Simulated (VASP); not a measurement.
# Cu3Pd (Pm-3m) in VASP: further runs

One crystal, Cu3Pd, is run at these levels: PBEsol; tasks: single point.

Program: VASP 6.6.1. These are calculated values, not measurements. Logs are shortened: lines on timing, memory, paths and dates and some standing lists are left out, and cuts for length are marked.

**1. Starting point**

It takes space group Pm-3m (No. 221, cubic). The conventional cell has a = 3.654 Å, b = 3.654 Å, c = 3.654 Å, α = 90.00°, β = 90.00°, γ = 90.00°. Cu (site symmetry 4/mmm) has 8 Cu at 2.58 Å and 4 Pd at 2.58 Å as nearest neighbours. Pd (site symmetry m-3m) is surrounded by 12 Cu at 2.58 Å.

**2. Single point, PBEsol**

INCAR reads:

```
ALGO = Fast
EDIFF = 1E-6
ENCUT = 520
GGA = PS
ISIF = 2
ISMEAR = 0
LASPH = T
LCHARG = F
LREAL = F
LWAVE = F
NBANDS = 30
NELM = 60
PREC = Accurate
SIGMA = 0.1
```

KPOINTS reads:

```
k-points
0
Gamma
  12 12 12
```

POSCAR reads:

```
Cu3Pd
1.0
    3.6537809454      0.0000000000      0.0000000000
    0.0000000000      3.6537809454      0.0000000000
    0.0000000000      0.0000000000      3.6537809454
Cu Pd
3 1
Direct
    0.0000000000      0.5000000000      0.5000000000
    0.5000000000      0.0000000000      0.5000000000
    0.5000000000      0.5000000000      0.0000000000
    0.0000000000      0.0000000000      0.0000000000
```

Potentials or basis: VASP PAW PBE potentials, release 64 (Cu, Pd).

Run with:

```
$ cat potpaw_PBE.64/Cu/POTCAR potpaw_PBE.64/Pd/POTCAR > POTCAR
$ mpirun -np 1 vasp_std > vasp.out
```

OUTCAR:

```text
EDIFF = 1E-6
   ENCUT = 520
   GGA = PS
   ISIF = 2
   ISMEAR = 0
   LASPH = T
   LREAL = F
   NELM = 60
   PREC = Accurate

 ion  position               nearest neighbor table
   1  0.000  0.500  0.500-   2 2.58   3 2.58   4 2.58   3 2.58   4 2.58   2 2.58   4 2.58   4 2.58
                             2 2.58   3 2.58   3 2.58   2 2.58
   2  0.500  0.000  0.500-   1 2.58   3 2.58   4 2.58   3 2.58   4 2.58   1 2.58   3 2.58   3 2.58
                             1 2.58   4 2.58   4 2.58   1 2.58
   3  0.500  0.500  0.000-   1 2.58   2 2.58   4 2.58   1 2.58   2 2.58   2 2.58   4 2.58   2 2.58
                             1 2.58   4 2.58   1 2.58   4 2.58
   4  0.000  0.000  0.000-   1 2.58   2 2.58   3 2.58   1 2.58   2 2.58   1 2.58   3 2.58   1 2.58
                             2 2.58   3 2.58   2 2.58   3 2.58

  LATTYP: Found a simple cubic cell.
 ALAT       =     3.6537809454

  Lattice vectors:

 A1 = (   3.6537809454,   0.0000000000,   0.0000000000)
 A2 = (   0.0000000000,   3.6537809454,   0.0000000000)
 A3 = (   0.0000000000,   0.0000000000,   3.6537809454)

Analysis of symmetry for initial positions (statically):
=====================================================================
 Subroutine PRICEL returns:
 Original cell was already a primitive cell.

 Routine SETGRP: Setting up the symmetry group for a
 simple cubic supercell.

 Subroutine GETGRP returns: Found 48 space group operations
 (whereof 48 operations were pure point group operations)
 out of a pool of 48 trial point group operations.

The static configuration has the point symmetry O_h .

Analysis of symmetry for dynamics (positions and initial velocities):
=====================================================================
 Subroutine PRICEL returns:
 Original cell was already a primitive cell.

 Routine SETGRP: Setting up the symmetry group for a
 simple cubic supercell.

 Subroutine GETGRP returns: Found 48 space group operations
 (whereof 48 operations were pure point group operations)
 out of a pool of 48 trial point group operations.

The dynamic configuration has the point symmetry O_h .

 Subroutine INISYM returns: Found 48 space group operations
 (whereof 48 operations are pure point group operations),
 and found     1 'primitive' translations

----------------------------------------------------------------------------------------

                                     Primitive cell

  volume of cell :      48.7784

  direct lattice vectors                    reciprocal lattice vectors
     3.653780945  0.000000000  0.000000000     0.273689095  0.000000000  0.000000000
     0.000000000  3.653780945  0.000000000     0.000000000  0.273689095  0.000000000
     0.000000000  0.000000000  3.653780945     0.000000000  0.000000000  0.273689095

  length of vectors
     3.653780945  3.653780945  3.653780945     0.273689095  0.273689095  0.273689095

  position of ions in fractional coordinates (direct lattice)
     0.000000000  0.500000000  0.500000000
     0.500000000  0.000000000  0.500000000
     0.500000000  0.500000000  0.000000000
     0.000000000  0.000000000  0.000000000

  ion indices of the primitive-cell ions
   primitive index   ion index
                 1           1
                 2           2
                 3           3
                 4           4

----------------------------------------------------------------------------------------

 KPOINTS: k-points

Automatic generation of k-mesh.
 Grid dimensions read from file:
 generate k-points for:   12   12   12

 Generating k-lattice:

  Cartesian coordinates                     Fractional coordinates (reciprocal lattice)
     0.022807425  0.000000000  0.000000000     0.083333333  0.000000000  0.000000000
     0.000000000  0.022807425  0.000000000     0.000000000  0.083333333  0.000000000
     0.000000000  0.000000000  0.022807425     0.000000000  0.000000000  0.083333333

  Length of vectors
     0.022807425  0.022807425  0.022807425

  Shift w.r.t. Gamma in fractional coordinates (k-lattice)
     0.000000000  0.000000000  0.000000000

 Subroutine IBZKPT returns following result:
 ===========================================

 Found     84 irreducible k-points:

 Following reciprocal coordinates:
            Coordinates               Weight
  0.000000  0.000000  0.000000      1.000000
  0.083333  0.000000  0.000000      6.000000
  0.166667  0.000000  0.000000      6.000000
  0.250000  0.000000  0.000000      6.000000
  0.333333  0.000000  0.000000      6.000000
  0.416667  0.000000  0.000000      6.000000
[... 16 lines left out ...]
  0.333333  0.333333  0.000000     12.000000
  0.416667  0.333333  0.000000     24.000000
 [... further k-points ...]
   k-points           NKPTS =     84   k-points in BZ     NKDIM =     84   number of bands    NBANDS=     30
   number of dos      NEDOS =    301   number of ions     NIONS =      4
   total plane-waves  NPLWV =  21952
[... 49 lines left out ...]
  energy-cutoff  :      520.00
  volume of cell :       48.78
 maximum number of plane-waves:      1357
 NGX is ok and might be reduce to    28
   NGX = 13   NGY = 13   NGZ = 13

 number of electron      43.0000051 magnetization

 Free energy of the ion-electron system (eV)
  ---------------------------------------------------
  ext. energy  EPLUGINS =         0.00000000
  ---------------------------------------------------
  free energy    TOTEN  =       -19.28537068 eV

  energy without entropy =      -19.27895157  energy(sigma->0) =      -19.28216113

 E-fermi :   8.2775     XC(G=0): -13.2018

 val. band max:        8.2741271267   @ k =   0.4167   0.3333   0.0833
 cond. band min:       8.2960943062   @ k =   0.5000   0.5000   0.2500
 fundamental gap:      0.0219671795
 Fermi energy:         8.2775144568

 k-point     1 :       0.0000    0.0000    0.0000
  band No.  band energies     occupation
      1      -0.5587      2.00000
      2       2.9669      2.00000
      3       2.9669      2.00000
      4       3.7347      2.00000
      5       3.7347      2.00000
      6       3.7347      2.00000
[... 22 lines left out ...]
     29      20.5665      0.00000
     30      20.5665      0.00000

 k-point     2 :       0.0833    0.0000    0.0000
  band No.  band energies     occupation
      1      -0.4723      2.00000
      2       3.0039      2.00000
      3       3.0087      2.00000
      4       3.7602      2.00000
      5       3.7648      2.00000
      6       3.7648      2.00000
[... 22 lines left out ...]
     29      20.4935      0.00000
     30      20.4935      0.00000

 k-point     3 :       0.1667    0.0000    0.0000
  band No.  band energies     occupation
      1      -0.2160      2.00000
      2       3.0952      2.00000
      3       3.1282      2.00000
      4       3.8346      2.00000
      5       3.8547      2.00000
      6       3.8547      2.00000
[... 22 lines left out ...]
     29      20.0340      0.00000
     30      20.0340      0.00000

 k-point     4 :       0.2500    0.0000    0.0000
  band No.  band energies     occupation
      1       0.2010      2.00000
      2       3.1708      2.00000
      3       3.3065      2.00000
      4       3.9516      2.00000
      5       4.0038      2.00000
      6       4.0038      2.00000
[... 22 lines left out ...]
     29      19.4616      0.00000
     30      20.4818      0.00000

 k-point     5 :       0.3333    0.0000    0.0000
  band No.  band energies     occupation
      1       0.7598      2.00000
      2       3.0952      2.00000
      3       3.5079      2.00000
      4       4.0982      2.00000
      5       4.2083      2.00000
      6       4.2083      2.00000
[... 22 lines left out ...]
     29      19.0725      0.00000
     30      19.8075      0.00000
[... 526 lines left out ...]
     29      21.5558      0.00000
     30      21.6897      0.00000

 k-point    22 :       0.5000    0.2500    0.0000
  band No.  band energies     occupation
      1       2.5492      2.00000
      2       2.7684      2.00000
      3       4.1301      2.00000
      4       4.3208      2.00000
      5       4.4523      2.00000
      6       4.6127      2.00000
[... 22 lines left out ...]
     29      21.8948      0.00000
     30      22.0057      0.00000

 k-point    23 :       0.3333    0.3333    0.0000
  band No.  band energies     occupation
      1       1.8881      2.00000
      2       3.6404      2.00000
      3       3.9414      2.00000
      4       4.3328      2.00000
      5       4.3396      2.00000
      6       4.5302      2.00000
[... 22 lines left out ...]
     29      19.7880      0.00000
     30      21.1708      0.00000

 k-point    24 :       0.4167    0.3333    0.0000
  band No.  band energies     occupation
      1       2.4107      2.00000
      2       3.4827      2.00000
      3       4.0956      2.00000
      4       4.3718      2.00000
      5       4.4510      2.00000
      6       4.6251      2.00000
[... 22 lines left out ...]
     29      20.4179      0.00000
     30      21.2329      0.00000

 [... further k-points ...]
[... 5 lines left out ...]
  --------------------------------------------------------------------------------------
  -------------------------------------------------------------------------------------
  Total        0.2470317      0.2470317      0.2470317      0.0000000      0.0000000      0.0000000
  in kB        8.1140146      8.1140146      8.1140146      0.0000000      0.0000000      0.0000000
  external PRESSURE =       8.1140146 kB  Pullay stress =       0.0000000 kB

 VOLUME and BASIS-vectors are now :
 -----------------------------------------------------------------------------
  energy-cutoff  :      520.00
  volume of cell :       48.78
      direct lattice vectors                 reciprocal lattice vectors
     3.653780945  0.000000000  0.000000000     0.273689095  0.000000000  0.000000000
     0.000000000  3.653780945  0.000000000     0.000000000  0.273689095  0.000000000
     0.000000000  0.000000000  3.653780945     0.000000000  0.000000000  0.273689095

 POSITION                                       TOTAL-FORCE (eV/Angst)
 -----------------------------------------------------------------------------------
      0.00000      1.82689      1.82689         0.000000      0.000000      0.000000
      1.82689      0.00000      1.82689         0.000000      0.000000      0.000000
      1.82689      1.82689      0.00000         0.000000      0.000000      0.000000
      0.00000      0.00000      0.00000         0.000000      0.000000      0.000000
 -----------------------------------------------------------------------------------
    total drift:                                0.000000      0.000000      0.000000

  FREE ENERGIE OF THE ION-ELECTRON SYSTEM (eV)
  ---------------------------------------------------
  free  energy   TOTEN  =       -19.2853706850 eV

  energy  without entropy=      -19.2789515659  energy(sigma->0) =      -19.28216113
```

Run time: 1.7 min. Hardware: 1 thread of Intel Xeon Platinum 8375C at 2.90GHz (Ice Lake), shared host; peak memory 0.23 GiB.

Results:

* Free energy: -19.2854 eV
* Pressure: 0.8 GPa
* Band gap on the k mesh: none (metal or under the smearing width)

Levels at points of the mesh, in eV from the Fermi level:
```tsv
k point	band 18	band 19	band 20	band 21	band 22	band 23	band 24	band 25	band 26	band 27
(0.00, 0.00, 0.00)	-0.82	-0.38	-0.38	-0.38	2.07	2.07	2.07	8.47	8.60	8.60
(0.50, 0.00, 0.00)	-1.63	-1.52	-1.19	-1.19	-0.41	7.11	7.11	7.32	7.32	8.27
(0.50, 0.50, 0.00)	-1.88	-1.61	-1.61	0.06	0.06	1.17	1.30	9.48	10.84	10.84
(0.50, 0.50, 0.50)	-0.88	-0.88	-0.73	-0.73	-0.21	-0.21	-0.21	5.10	5.10	5.10
```

Caveat: the PAW data sets were made with another functional, which shifts forces and pressure a little.

**3. Single point, PBEsol (the database's cell and atoms)**

Edit INCAR of step 2 so:

```diff
@@ -11,3 +11,3 @@
 NBANDS = 30
-NELM = 60
+NELM = 80
 PREC = Accurate
```

KPOINTS is that of step 2.

POSCAR reads:

```
Cu3Pd
1.0
    3.6900000000      0.0000000000      0.0000000000
    0.0000000000      3.6900000000      0.0000000000
    0.0000000000      0.0000000000      3.6900000000
Cu Pd
3 1
Direct
    0.0000000000      0.5000000000      0.5000000000
    0.5000000000      0.0000000000      0.5000000000
    0.5000000000      0.5000000000      0.0000000000
    0.0000000000      0.0000000000      0.0000000000
```

Potentials or basis: VASP PAW PBE potentials, release 64 (Cu, Pd).

Run with:

```
$ cat potpaw_PBE.64/Cu/POTCAR potpaw_PBE.64/Pd/POTCAR > POTCAR
$ mpirun -np 1 vasp_std > vasp.out
```

Wall time 1.9 min (1 thread of Intel Xeon Platinum 8375C at 2.90GHz (Ice Lake), shared host); peak memory 0.23 GiB.

Results (log left out):

```yaml
Free_energy: -19.2674 eV
Pressure: -4.5 GPa
Band_gap_on_the_k_mesh: none (metal or under the smearing width)
```

Levels at points of the mesh, in eV from the Fermi level:
```tsv
k point	band 19	band 20	band 21	band 22	band 23	band 24	band 25	band 26
(0.00, 0.00, 0.00)	-0.39	-0.39	-0.39	2.09	2.09	2.09	8.27	8.34
(0.50, 0.00, 0.00)	-1.47	-1.17	-1.16	-0.41	6.98	6.98	7.19	7.19
(0.50, 0.50, 0.00)	-1.56	-1.56	0.05	0.05	1.12	1.25	9.32	10.64
(0.50, 0.50, 0.50)	-0.79	-0.72	-0.72	-0.14	-0.14	-0.14	4.91	4.91
```

Caveat: the PAW data sets were made with another functional, which shifts forces and pressure a little.

**4. Single point, PBEsol**

This run uses another cell than the first one, of 12.56 Å³/atom, 1.030 times its volume.

INCAR reads:

```
SYSTEM = Cu3Pd
PREC = Accurate
ENCUT = 520
EDIFF = 1E-6
ISMEAR = 0
SIGMA = 0.1
LREAL = .False.
LASPH = .True.
NELM = 100
ALGO = Fast
ISIF = 2
LWAVE = .False.
LCHARG = .False.
GGA = PS
NBANDS = 30
```

KPOINTS reads:

```
Automatic mesh
0
Gamma
  12 12 12
  0 0 0
```

POSCAR reads:

```
Cu3Pd
1.0
    3.6899593472      0.0000000000      0.0000000000
    0.0000000000      3.6899593472      0.0000000000
    0.0000000000      0.0000000000      3.6899593472
Cu Pd
3 1
Direct
    0.0000000000      0.5000000000      0.5000000000
    0.5000000000      0.0000000000      0.5000000000
    0.5000000000      0.5000000000      0.0000000000
    0.0000000000      0.0000000000      0.0000000000
```

Run with:

```
$ cat potpaw_PBE.64/Cu/POTCAR potpaw_PBE.64/Pd/POTCAR > POTCAR
$ mpirun -np 1 vasp_std > vasp.out
```

Run time: 1.8 min. Hardware: 1 thread of Intel Xeon Platinum 8375C at 2.90GHz (Ice Lake), shared host; peak memory 0.23 GiB.

The run converged. Its results:

| Property | Result |
| --- | --- |
| Free energy | -19.2675 eV |
| Pressure | -4.5 GPa |
| Band gap on the k mesh | none (metal or under the smearing width) |

Levels at points of the mesh, in eV from the Fermi level:
```
           k point  band 18  band 19  band 20  band 21  band 22  band 23  band 24  band 25  band 26  band 27
(0.00, 0.00, 0.00)    -0.81    -0.39    -0.39    -0.39     2.09     2.09     2.09     8.27     8.34     8.34
(0.50, 0.00, 0.00)    -1.58    -1.47    -1.17    -1.16    -0.41     6.98     6.98     7.19     7.19     8.05
(0.50, 0.50, 0.00)    -1.82    -1.56    -1.56     0.05     0.05     1.12     1.25     9.32    10.64    10.64
(0.50, 0.50, 0.50)    -0.87    -0.79    -0.72    -0.72    -0.14    -0.14    -0.14     4.91     4.91     4.91
```

Caveat: the PAW data sets were made with another functional, which shifts forces and pressure a little.

**5. Single point, PBEsol**

This run uses another cell than the first one, of 12.93 Å³/atom, 1.060 times its volume.

INCAR reads:

```
SYSTEM = Cu3Pd
PREC     = Accurate       ! precision mode
ENCUT    = 520            ! plane-wave cutoff, eV
EDIFF    = 1E-7           ! SCF threshold, eV
ISMEAR   = 0              ! smearing method
SIGMA    = 0.1            ! smearing width, eV
LREAL    = .FALSE.        ! projectors in reciprocal space
LASPH    = .TRUE.         ! aspherical terms in the spheres
NELM     = 60             ! most SCF steps
ALGO     = Fast           ! electronic algorithm
ISIF     = 2              ! what is computed and relaxed
LWAVE    = .FALSE.        ! write WAVECAR
LCHARG   = .FALSE.        ! write CHGCAR
GGA      = PS             ! functional
NBANDS   = 30             ! bands
```

KPOINTS reads:

```
regular mesh
0
G
  12 12 12
  0 0 0
```

POSCAR reads:

```
Cu3Pd
1.0
    3.7254419022      0.0000000000      0.0000000000
    0.0000000000      3.7254419022      0.0000000000
    0.0000000000      0.0000000000      3.7254419022
Cu Pd
3 1
Direct
    0.0000000000      0.5000000000      0.5000000000
    0.5000000000      0.0000000000      0.5000000000
    0.5000000000      0.5000000000      0.0000000000
    0.0000000000      0.0000000000      0.0000000000
```

Run with:

```
$ cat potpaw_PBE.64/Cu/POTCAR potpaw_PBE.64/Pd/POTCAR > POTCAR
$ mpirun -np 1 vasp_std > vasp.out
```

Run time: 2.2 min. Hardware: 1 thread of Intel Xeon Platinum 8375C at 2.90GHz (Ice Lake), shared host; peak memory 0.23 GiB.

It converged, with:

* Free energy: -19.2089 eV
* Pressure: -8.5 GPa
* Band gap on the k mesh: none (metal or under the smearing width)

Levels at points of the mesh, in eV from the Fermi level:
```
           k point  band 19  band 20  band 21  band 22  band 23  band 24
(0.00, 0.00, 0.00)    -0.39    -0.39    -0.39     2.11     2.11     2.11
(0.50, 0.00, 0.00)    -1.43    -1.14    -1.13    -0.42     6.87     6.87
(0.50, 0.50, 0.00)    -1.52    -1.52     0.04     0.04     1.08     1.21
(0.50, 0.50, 0.50)    -0.71    -0.71    -0.69    -0.07    -0.07    -0.07
```

Caveat: the PAW data sets were made with another functional, which shifts forces and pressure a little.

**6. Overview**

```tsv
cell	further INCAR settings	gap on the mesh (eV)	pressure (GPa)
Pm-3m, 12.19 Å³/atom	ALGO = Fast; EDIFF = 1e-06; NBANDS = 30	none	0.8
the database's cell and atoms	ALGO = Fast; EDIFF = 1e-06; NBANDS = 30	none	-4.5
Pm-3m, 12.56 Å³/atom	ALGO = Fast; EDIFF = 1e-06; NBANDS = 30	none	-4.5
Pm-3m, 12.93 Å³/atom	ALGO = Fast; EDIFF = 1e-07; NBANDS = 30	none	-8.5
```

Alike in all rows: task single point; level PBEsol; potentials or basis VASP PAW PBE potentials, release 64 (Cu, Pd); no spin polarisation; k mesh 12 × 12 × 12; cutoff (eV) 520; smearing gaussian 0.1 eV.

Every run on the cell as given and a fine mesh finds a metal.

Caveats: the PAW data sets were made with another functional, which shifts forces and pressure a little.

Absolute energies hang on the potentials; compare differences alone.
